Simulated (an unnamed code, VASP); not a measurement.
## TaC in two plane-wave programs

One calculation is typed for both programs; each brings its own data sets. How far apart do they land? The cell is taken from a series of runs on this material, whose earlier steps may have relaxed, scaled, displaced or heated it; both programs get it as it stands.

Method: plane waves, with VASP 6.6.1 beside it; LDA, in the unnamed code.

**1. The starting structure**

It takes space group R-3m (No. 166, trigonal). The conventional cell has a = 3.215 Å, b = 3.215 Å, c = 7.483 Å, α = 90.00°, β = 90.00°, γ = 120.00°. C has 6 Ta at 2.24 Å nearest. Nearest to Ta lie 6 C at 2.24 Å. Farther neighbours are not listed.

**2. The unnamed code: zone-centre phonons, LDA**

The unnamed code runs on its PAW soft_1 files.

Second derivatives magnify differences that forces hide, and they need a tight electronic threshold.

File input.yaml:

```yaml
crystal:
  lattice:
    - [-0.0753474432, 2.1977434662, 2.1977434662]
    - [2.1977434662, -0.0753474432, 2.1977434662]
    - [2.1977434662, 2.1977434662, -0.0753474432]
  atoms:
    - { symbol: C, position: [0.5, 0.5, 0.5] }
    - { symbol: Ta, position: [0.0, 0.0, 0.0] }
kpoints:
  mp_grid: { grid: [16, 16, 16] }
hamiltonian:
  xc: lda
  pseudopotentials: { kind: paw, paw: { folder: soft_1 }, xc_functional: pbe }
scf:
  occupations: { method: methfessel_paxton, width: 0.2 }
output:
  eigenvalues: true
phonons:
  method: dfpt
```

Run with:

```bash
$ dft run input.yaml --threads 4 --pin off --max-ram 10240MiB --backend cpu --events-out ev --progress --plain --runs-dir out
```

Numbers of over 12 decimals in the logs are rounded to 6 here.

The program printed:

```text
Engine: dft, x86_64-unknown-linux-gnu
Pseudopotentials: kind: paw
Pseudopotential: C, paw, valence charge 4, recommended cutoff 420 eV (normal), soft_1/C.paw
Pseudopotential: Ta, paw, valence charge 13, recommended cutoff 420 eV (normal), soft_1/Ta.paw
Functional definition: SPW92
  exchange = slater_x
  correlation = pw_c
Crystal: 2 atoms, lattice volume = 22.322 Å³
Basis set: ecut = 420 eV, 435 PW (Γ), exchange–correlation on 48×48×48 points (8 copies of the dense FFT grid, shifted against one another)
Bands: 13, of which v1, the nominal top of the filled ones, is band 9 counted from 1 (8 counted from 0)
Symmetry: 12 space group operations
k-points: 1098 of 4096 (irreducible under 2 space group operations, time reversal used)
Non-local potential: C, projectors of the file, l = 0: 2, l = 1: 2, l = 2: 1
Non-local potential: Ta, projectors of the file, l = 0: 3, l = 1: 2, l = 2: 2, l = 3: 1
PAW form: soft (Blöchl's): semilocal exchange-correlation on the pseudo side does not see the compensation charge
PAW frozen core: C, regenerated for the run's functional, and the local potential with it (the file was generated under x = pbe(κ = 0.804, μ = 0.219515), c = pbe(β = 0.066725))
PAW frozen core: Ta, regenerated for the run's functional, and the local potential with it (the file was generated under x = pbe(κ = 0.804, μ = 0.219515), c = pbe(β = 0.066725))
PAW one-centre angular grid: C, 110 points (default); XC on 64 Gauss nodes
PAW one-centre angular grid: Ta, 590 points (default); XC on 64 Gauss nodes
Initial density: superposition of atomic densities (chi_scale 0.1, normalization cell, long waves kept (reshape's long-wave potential 0.00 eV rms))
Initial wavefunctions: pseudopotential atomic-orbital guess
Functional: x = slater, c = lda
SCF iter   1: F=—  HF=-9928.527834 eV  |F-HF|=—  |Δ(HF+E_count)|=         —  Δρ=1.04e-1  dr2=3.43e0  ethr=3.10e-3  ⟨swp⟩=5.0  Hψ=154478  notcnv=0
automatic band count: the SCF goes on with 17 bands, as 13 were too few: they end inside the smearing window of the response
preconditioner: auto → none  [metal: Δε(μ)=0.014 eV  Ē_g=15.022 eV  σ=0.200 eV  W_gap=0.06  n_scr=8 (ndim 8)  ℏωp=23.6 eV  f_vac=0.000  D(μ)=0.64/eV (n_scr^D=0)  sad-step TF]
SCF iter   2: F=—  HF=-9928.151320 eV  |F-HF|=—  |Δ(HF+E_count)|=   3.77e-1  S|Δr|=    0.00e0  Δρ=7.75e-2  dr2=1.93e0  ethr=3.10e-3  ⟨swp⟩=1.5  Hψ=28095  notcnv=0  defer=585
SCF iter   3: F=—  HF=-9927.681392 eV  |F-HF|=—  |Δ(HF+E_count)|=   4.70e-1  S|Δr|=    0.00e0  Δρ=1.83e-2  dr2=1.03e-1  ethr=3.10e-3  ⟨swp⟩=2.1  Hψ=25844  notcnv=0  defer=585
SCF iter   4: F=—  HF=-9927.655483 eV  |F-HF|=—  |Δ(HF+E_count)|=   2.59e-2  S|Δr|=    0.00e0  Δρ=8.28e-4  dr2=7.96e-5  ethr=6.05e-4  ⟨swp⟩=1.1  Hψ=26821  notcnv=0  defer=2818
SCF iter   5: F=—  HF=-9927.655524 eV  |F-HF|=—  |Δ(HF+E_count)|=   4.13e-5  S|Δr|=    0.00e0  Δρ=1.06e-4  dr2=1.46e-6  ethr=4.68e-7  ⟨swp⟩=2.1  Hψ=21576  notcnv=0  defer=2881
SCF iter   6: F=—  HF=-9927.655524 eV  |F-HF|=—  |Δ(HF+E_count)|=   9.99e-8  S|Δr|=    0.00e0  Δρ=1.75e-5  dr2=3.17e-8  ethr=8.59e-9  ⟨swp⟩=2.0  Hψ=23248  notcnv=0  defer=3027
SCF iter   7: F=—  HF=-9927.655524 eV  |F-HF|=—  |Δ(HF+E_count)|=  4.57e-10  S|Δr|=    0.00e0  Δρ=2.80e-6  dr2=1.08e-9  ethr=1.86e-10  ⟨swp⟩=1.6  Hψ=20125  notcnv=0  defer=3027
SCF iter   8: F=—  HF=-9927.655524 eV  |F-HF|=—  |Δ(HF+E_count)|=  4.37e-11  S|Δr|=    0.00e0  Δρ=3.08e-7  dr2=1.07e-11  ethr=6.37e-12  ⟨swp⟩=1.8  Hψ=18799  notcnv=0  defer=3027
SCF iter   9: F=-9927.655524 eV  HF=-9927.655524 eV  |F-HF|=7.28e-12  |Δ(HF+E_count)|=  1.82e-12  S|Δr|=    0.00e0  Δρ=5.44e-8  dr2=4.30e-13  ethr=1.00e-12  ⟨swp⟩=10.3  Hψ=84556  notcnv=0
SCF 1 converged in 9 iterations: F = -9927.655524 eV  dr2 = 4.30e-13
  greatest PAW one-centre occupation: 0.999 electrons in one spin orbital (limit 2), on the Ta atom at site 1 (counted from 0), in its partial waves of l = 0
DFPT response loops at Γ: preconditioner auto → Kerker (q_TF=auto, 2.607 Å⁻¹) (partly filled bands, converged f_vac=0.000); β = 1.00, the filter's whole step (`scf.mixing.beta` (0.50) is not read by the response loops under this deck's `scf.mixing.preconditioner`; to damp them name `kerker` or `kerker_dos`, under which they read `scf.mixing.beta`, and type it under 1.00, their step now; both keys bind the ground state too); Broyden in place of MSR1
SCF converged after 9 iterations
Stability not checked: this state was not tested for a lower state beside it, because cold or Methfessel-Paxton smearing, or corrected tetrahedra, fill the levels in a way that the test cannot read (fill_not_monotonic; see scf.lower_state_search)
Free energy (F): -9927.655524 eV
Harris-Foulkes:  -9927.655524 eV  (|F-HF|=7.28e-12)
Internal energy: -9927.657217 eV  (E = F + TS)
E sigma→0 (E₀):  -9927.655947 eV
Entropy (-TS):   0.001693 eV (0.847 meV/atom)
Fermi energy:    19.330569 eV
--- Per-component energies (eV) ---
  E_band       = -74.328756
  E_kinetic    = 479.682468
  E_local      = -558.622833  (includes V_loc(G=0)·N_el)
  E_nonlocal   = 18.503632
  E_hartree    = 197.564627
  E_xc         = -366.177072
  E_vxc        = -293.098355  (∫ρ·V_xc dr)
  E_paw        = -8150.045967  (= ΣΔE_a)
  E_vpaw       = -115.923033  (= ΣTr[D̂ρ^β])
  E_aug_tail   = 0.000125  (compensation charges beyond the density's cutoff)
  E_ewald      = -1548.884027
  E_core_change = 0.321830  (= ΣΔE_core)
  E_smearing   = 0.001693  (= −TS)
  E_closure    = 0.000000  (closes the sum)
  Σ components = -9927.655524   (vs F -9927.655524, Δ=0.00e0)
--- Band table (eV; the first three rows and the last of 1098) ---
  k-point 0: bands = [... 5 lower, 17.7318, 17.7318, 18.4950, 18.7833, 18.7833, 19.1482, 20.0153, 20.0153, ... 4 higher]
  k-point 1: bands = [... 5 lower, 17.2424, 17.5001, 18.1005, 18.4470, 18.7629, 19.2021, 20.7919, 20.8712, ... 4 higher]
  k-point 2: bands = [... 5 lower, 16.2801, 16.7261, 17.2217, 18.5297, 18.9465, 19.6473, 22.0986, 22.1632, ... 4 higher]
  k-point 1097: bands = [... 5 lower, 10.7950, 13.6274, 13.6274, 22.2668, 22.2668, 23.1884, 24.4704, 29.4580, ... 4 higher]
--- Phonons (Γ-DFPT): 2 representative perturbations + reference, on 1098 of 4096 k-points (Σ response iterations 6) ---
  k mesh reduced under 2 symmetry operations, with k and −k counted as one. Each operation leaves every solved perturbation unchanged. A smaller set is not used because it would not reduce the number of displacements times k-points to solve
  ASR residual: 3.745e-5 → 0.000e0 eV/Å²; symmetrization residual: 1.080e-6 eV/Å²
  ASR residual per site (eV/Å²): 3.75e-5 2.41e-5
  Γ frequencies (cm⁻¹): 0.00 0.00 0.00 524.09 524.09 539.41
  non-analytic LO–TO correction: not included (Born effective charges unavailable; polar crystals: no LO–TO splitting at Γ)
```

It took 26 s on 4 threads of Intel Xeon at 2.70GHz, shared host; peak memory 1.2 GiB.

**3. VASP: zone-centre phonons, LDA**

The same cell, functional (in two slightly different forms), mesh and smearing now go to VASP, with its own data sets.

Lines of VASP's logs that name or quote its potential files are left out.

File INCAR:

```
SYSTEM = TaC
PREC = Accurate
ENCUT = 600
EDIFF = 1E-08
NELM = 120
ISMEAR = 1
SIGMA = 0.2
LREAL = .FALSE.
ALGO = Normal
GGA = CA
NBANDS = 13
LASPH = .TRUE.
LORBIT = 11
LWAVE = .FALSE.
LCHARG = .FALSE.
ISIF = 2
IBRION = 8
GGA_COMPAT = .FALSE.
KPAR = 2
```

File POSCAR:

```
TaC
1.0
   -0.0753474432      2.1977434662      2.1977434662
    2.1977434662     -0.0753474432      2.1977434662
    2.1977434662      2.1977434662     -0.0753474432
C Ta
1 1
Direct
    0.5000000000      0.5000000000      0.5000000000
    0.0000000000      0.0000000000      0.0000000000
```

File KPOINTS:

```
Automatic mesh
0
Gamma
16 16 16
0 0 0
```

PAW data sets: C and Ta_pv (LDA family, release 64).

Run with:

```bash
$ mpirun -np 2 vasp_std
```

The program printed:

```text
[banner, memory and clock lines left out]
running    2 mpi-ranks, on    1 nodes
 distrk:  each k-point on    1 cores,    2 groups
 distr:  one band on    1 cores,    1 groups

 POSCAR found type information on POSCAR C Ta
 POSCAR found :  2 types and       2 ions
 LDA part: xc-table for (Slater(with rela. corr.)+CA(PZ))
 , standard interpolation
 POSCAR, INCAR and KPOINTS ok, starting setup
 FFT: planning ... GRIDC
 FFT: planning ... GRID_SOFT
 FFT: planning ... GRID
 WAVECAR not read
 entering main loop
       N       E                     dE             d eps       ncg     rms          rms(c)
DAV:   1     0.861414063514E+02    0.86141E+02   -0.86839E+03 10850   0.126E+03
DAV:   2    -0.246324374326E+02   -0.11077E+03   -0.10571E+03 13027   0.315E+02
DAV:   3    -0.276960766242E+02   -0.30636E+01   -0.30232E+01 13361   0.468E+01
DAV:   4    -0.277226400872E+02   -0.26563E-01   -0.26542E-01 11980   0.450E+00
DAV:   5    -0.277228302410E+02   -0.19015E-03   -0.19015E-03 13373   0.356E-01    0.239E+01
DAV:   6    -0.243210163758E+02    0.34018E+01   -0.95764E+00 12679   0.271E+01    0.863E+00
DAV:   7    -0.242638278580E+02    0.57189E-01   -0.47807E-01 12517   0.536E+00    0.570E+00
DAV:   8    -0.242301757503E+02    0.33652E-01   -0.12337E-01 12877   0.255E+00    0.103E+00
DAV:   9    -0.242247893543E+02    0.53864E-02   -0.14472E-02 12627   0.741E-01    0.117E-01
DAV:  10    -0.242247440635E+02    0.45291E-04   -0.75306E-04 13332   0.328E-01    0.476E-02
DAV:  11    -0.242246840337E+02    0.60030E-04   -0.11860E-04 12912   0.922E-02    0.731E-03
DAV:  12    -0.242246848891E+02   -0.85534E-06   -0.97364E-06 12617   0.272E-02    0.371E-03
DAV:  13    -0.242246849180E+02   -0.28952E-07   -0.94198E-08 13621   0.250E-03    0.313E-03
DAV:  14    -0.242246848600E+02    0.57994E-07   -0.11933E-07 13007   0.234E-03    0.448E-04
DAV:  15    -0.242246848593E+02    0.74897E-09   -0.73597E-09  6345   0.682E-04
   1 F= -.24224685E+02 E0= -.24225208E+02  d E =0.157077E-02
 Linear response reoptimize wavefunctions to high precision
DAV:   1    -0.242246848593E+02   -0.37289E-10   -0.49822E-10  7241   0.198E-04
 Linear response DOF=           2
 Linear response progress:
  Degree of freedom:   1/  2
       N       E                     dE             d eps       ncg     rms          rms(c)
RMM:   1    -0.123606513392E+00   -0.12361E+00    0.27014E-02 63328   0.214E+00
RMM:   2    -0.118873612027E+00    0.47329E-02   -0.34260E-03 49529   0.403E-01    0.153E-01
RMM:   3    -0.119157116796E+00   -0.28350E-03   -0.88907E-04 44031   0.184E-01    0.714E-02
RMM:   4    -0.119994481543E+00   -0.83736E-03   -0.46093E-04 46482   0.127E-01    0.164E-02
RMM:   5    -0.120020967236E+00   -0.26486E-04   -0.18790E-05 51382   0.333E-02    0.323E-03
RMM:   6    -0.120029009300E+00   -0.80421E-05   -0.14176E-06 51687   0.766E-03    0.125E-03
RMM:   7    -0.120020189667E+00    0.88196E-05   -0.17094E-07 53343   0.238E-03    0.231E-04
RMM:   8    -0.120022066572E+00   -0.18769E-05   -0.30558E-08 55309   0.773E-04    0.118E-04
RMM:   9    -0.120021297859E+00    0.76871E-06   -0.12208E-08 54560   0.264E-04    0.182E-05
RMM:  10    -0.120021125901E+00    0.17196E-06   -0.67143E-09 59606   0.893E-05    0.841E-06
RMM:  11    -0.120021180070E+00   -0.54170E-07   -0.77792E-09 57015   0.282E-05    0.175E-06
RMM:  12    -0.120021194603E+00   -0.14533E-07    0.77639E-10 54791   0.105E-05    0.609E-07
RMM:  13    -0.120021191007E+00    0.35962E-08   -0.30398E-09 37806   0.439E-06    0.379E-07
 first order change of Fermi-energy  -0.36890E-04
 force on displaced ion       1 direction 1 : -11.683  -0.221  -0.221
 Linear response progress:
  Degree of freedom:   2/  2
       N       E                     dE             d eps       ncg     rms          rms(c)
RMM:   1    -0.140920243028E+00   -0.14092E+00    0.10897E+01 29200   0.262E+01
RMM:   2    -0.170058591089E+00   -0.29138E-01   -0.30151E-02 45885   0.163E+00    0.119E-01
RMM:   3    -0.169065605016E+00    0.99299E-03   -0.14036E-03 53228   0.252E-01    0.573E-02
RMM:   4    -0.168367566058E+00    0.69804E-03   -0.23728E-04 57753   0.111E-01    0.212E-02
RMM:   5    -0.168156948993E+00    0.21062E-03   -0.26483E-05 57997   0.280E-02    0.406E-03
RMM:   6    -0.168149757519E+00    0.71915E-05   -0.40069E-06 57515   0.944E-03    0.108E-03
RMM:   7    -0.168146144420E+00    0.36131E-05   -0.37590E-06 59944   0.326E-03    0.413E-04
RMM:   8    -0.168147326419E+00   -0.11820E-05   -0.44089E-07 60107   0.138E-03    0.150E-04
RMM:   9    -0.168148586240E+00   -0.12598E-05   -0.12666E-07 60548   0.654E-04    0.536E-05
RMM:  10    -0.168149187917E+00   -0.60168E-06   -0.15676E-08 55235   0.373E-04    0.196E-05
RMM:  11    -0.168149339251E+00   -0.15133E-06    0.25801E-09 62345   0.199E-04    0.988E-06
RMM:  12    -0.168149416755E+00   -0.77505E-07    0.33657E-10 60876   0.110E-04    0.204E-06
RMM:  13    -0.168149439449E+00   -0.22694E-07   -0.69869E-09 59434   0.661E-05    0.139E-06
RMM:  14    -0.168149488243E+00   -0.48794E-07   -0.26153E-09 54945   0.444E-05    0.119E-06
RMM:  15    -0.168149471591E+00    0.16652E-07   -0.22817E-09 49830   0.272E-05    0.737E-07
RMM:  16    -0.168149483026E+00   -0.11435E-07   -0.19299E-09 45676   0.172E-05    0.303E-07
RMM:  17    -0.168149484986E+00   -0.19596E-08   -0.11575E-09 35869   0.115E-05    0.352E-07
 first order change of Fermi-energy   0.38166E-03
 force on displaced ion       2 direction 1 : -11.686  -0.221  -0.221
 Linear response finished
```

Parts of OUTCAR (step 3):

```text
ion  position               nearest neighbor table
   1  0.500  0.500  0.500-   2 2.24   2 2.24   2 2.24   2 2.24   2 2.24   2 2.24
   2  0.000  0.000  0.000-   1 2.24   1 2.24   1 2.24   1 2.24   1 2.24   1 2.24

  LATTYP: Found a trigonal (rhomboedric) cell.
 ALAT       =     3.1089917857
 COS(alpha) =     0.4654424583

 Subroutine GETGRP returns: Found 12 space group operations
 (whereof 12 operations were pure point group operations)

The static configuration has the point symmetry D_3d.

 Found    417 irreducible k-points:

   k-points           NKPTS =    417   k-points in BZ     NKDIM =    417   number of bands    NBANDS=     13

   dimension x,y,z NGX =    28 NGY =   28 NGZ =   28
   dimension x,y,z NGXF=    56 NGYF=   56 NGZF=   56

   ENCUT  =  600.0 eV  44.10 Ry    6.64 a.u.   6.21  6.21  6.21*2*pi/ulx,y,z

   NELECT =      15.0000    total number of electrons

 k-points in reciprocal lattice and weights: Automatic mesh
   0.00000000  0.00000000  0.00000000       0.000
   0.06250000  0.00000000  0.00000000       0.001
   0.12500000  0.00000000  0.00000000       0.001
   0.18750000  0.00000000  0.00000000       0.001
   0.25000000  0.00000000  0.00000000       0.001
   0.31250000  0.00000000 -0.00000000       0.001
   0.37500000  0.00000000  0.00000000       0.001
   0.43750000  0.00000000  0.00000000       0.001
   0.50000000  0.00000000  0.00000000       0.001
[...]
-0.43750000  0.50000000  0.43750000       0.001
   0.50000000  0.50000000  0.50000000       0.000

 average (electrostatic) potential at core
       1 -51.0142       2 -35.7698

  Total       -1.5135815     -1.5135815     -1.5135815      0.8598824      0.8598824      0.8598824
  in kB     -108.6388135   -108.6388135   -108.6388135     61.7189103     61.7189103     61.7189103
  external PRESSURE =    -108.6388135 kB  Pullay stress =       0.0000000 kB

  energy-cutoff  :      600.00
  volume of cell :       22.32
      direct lattice vectors                 reciprocal lattice vectors
    -0.075347443  2.197743466  2.197743466    -0.216128405  0.223801206  0.223801206
     2.197743466 -0.075347443  2.197743466     0.223801206 -0.216128405  0.223801206
     2.197743466  2.197743466 -0.075347443     0.223801206  0.223801206 -0.216128405

 POSITION                                       TOTAL-FORCE (eV/Angst)
 -----------------------------------------------------------------------------------
      2.16007      2.16007      2.16007         0.000000     -0.000000     -0.000000
      0.00000      0.00000      0.00000         0.000000      0.000000      0.000000
 -----------------------------------------------------------------------------------
    total drift:                                0.000000      0.000000      0.000000

 Eigenvectors and eigenvalues of the dynamical matrix
 ----------------------------------------------------

   1 f  =   16.220683 THz   101.917554 2PiTHz  541.063730 cm-1    67.083323 meV
             X         Y         Z           dx          dy          dz
      2.160070  2.160070  2.160070     0.559090    0.559090    0.559090
      0.000000  0.000000  0.000000    -0.144054   -0.144054   -0.144054

   2 f  =   15.770949 THz    99.091794 2PiTHz  526.062228 cm-1    65.223374 meV
             X         Y         Z           dx          dy          dz
      2.160070  2.160070  2.160070     0.395335    0.395335   -0.790670
      0.000000  0.000000  0.000000    -0.101867   -0.101867    0.203735

   3 f  =   15.770949 THz    99.091794 2PiTHz  526.062228 cm-1    65.223374 meV
             X         Y         Z           dx          dy          dz
      2.160070  2.160070  2.160070     0.684740   -0.684740   -0.000000
      0.000000  0.000000  0.000000    -0.176439    0.176439   -0.000000

   4 f/i=    0.000275 THz     0.001728 2PiTHz    0.009173 cm-1     0.001137 meV
             X         Y         Z           dx          dy          dz
      2.160070  2.160070  2.160070     0.144054    0.144054    0.144054
      0.000000  0.000000  0.000000     0.559090    0.559090    0.559090

   5 f/i=    0.000498 THz     0.003131 2PiTHz    0.016623 cm-1     0.002061 meV
             X         Y         Z           dx          dy          dz
      2.160070  2.160070  2.160070    -0.033721   -0.157146    0.190866
      0.000000  0.000000  0.000000    -0.130866   -0.609863    0.740729

   6 f/i=    0.000498 THz     0.003131 2PiTHz    0.016623 cm-1     0.002061 meV
             X         Y         Z           dx          dy          dz
      2.160070  2.160070  2.160070     0.200925   -0.129665   -0.071259
      0.000000  0.000000  0.000000     0.779765   -0.503215   -0.276549

 ELASTIC MODULI CONTR FROM IONIC RELAXATION (kBar)
 Direction    XX          YY          ZZ          XY          YZ          ZX
 --------------------------------------------------------------------------------
 XX           0.0000      0.0000      0.0000      0.0000      0.0000      0.0000
 YY           0.0000      0.0000      0.0000      0.0000      0.0000      0.0000
 ZZ           0.0000      0.0000      0.0000      0.0000      0.0000      0.0000
 XY           0.0000      0.0000      0.0000      0.0000      0.0000      0.0000
 YZ           0.0000      0.0000      0.0000      0.0000      0.0000      0.0000
 ZX           0.0000      0.0000      0.0000      0.0000      0.0000      0.0000
 --------------------------------------------------------------------------------
```

This run has no spin polarisation. Its electron count is odd, so without a moment it is a metal by construction.

**4. Comparison**

Known differences besides the potentials themselves: the two LDA forms differ slightly; the data sets hold 17 valence electrons in the unnamed code (on its PAW soft_1 files) and 15 in VASP; the cutoff is 420 eV in the unnamed code and 600 eV in VASP; VASP's log shows a relativistic correction to its local exchange, the unnamed code's none. Total energies have different zeros and are not compared.

Both answers:

```csv
quantity,unnamed code,VASP,difference
optical mode 1 to 2 (cm⁻¹),524.1,526.1,-0.37 %
optical mode 3 (cm⁻¹),539.4,541.1,-0.31 %
```

Modes are paired by rising frequency, not by their patterns, so a pair may set unlike modes beside each other; they are those without the splitting of longitudinal modes.

**5. Summary of results**

- r.m.s. difference of the optical zone-centre modes, each program's sorted by frequency (zone-centre phonons, LDA): 1.9 cm⁻¹

The r.m.s. difference of the optical zone-centre modes, each program's sorted by frequency is 1.9 cm⁻¹ (zone-centre phonons, LDA). The data sets hold unlike numbers of valence electrons (17 in the unnamed code and 15 in VASP), so part of the differences may come from the potentials. How closely two codes agree says nothing of how well the functional describes the real material.

[Lines on the potential files, build, host, timing and source positions are cut from VASP's logs without a mark.]

[Logs are printed without paths, hosts, clocks, repeated set-up lines and the standing remarks that a program may print on its own settings, such as how far it seeks lower states.]

[Hosts, paths, dates, database ids (printed as entryN), source tags and the programs' standing remarks are cut or masked in the printed files.]

[VASP runs that did not converge can be left out without a line of their own.]
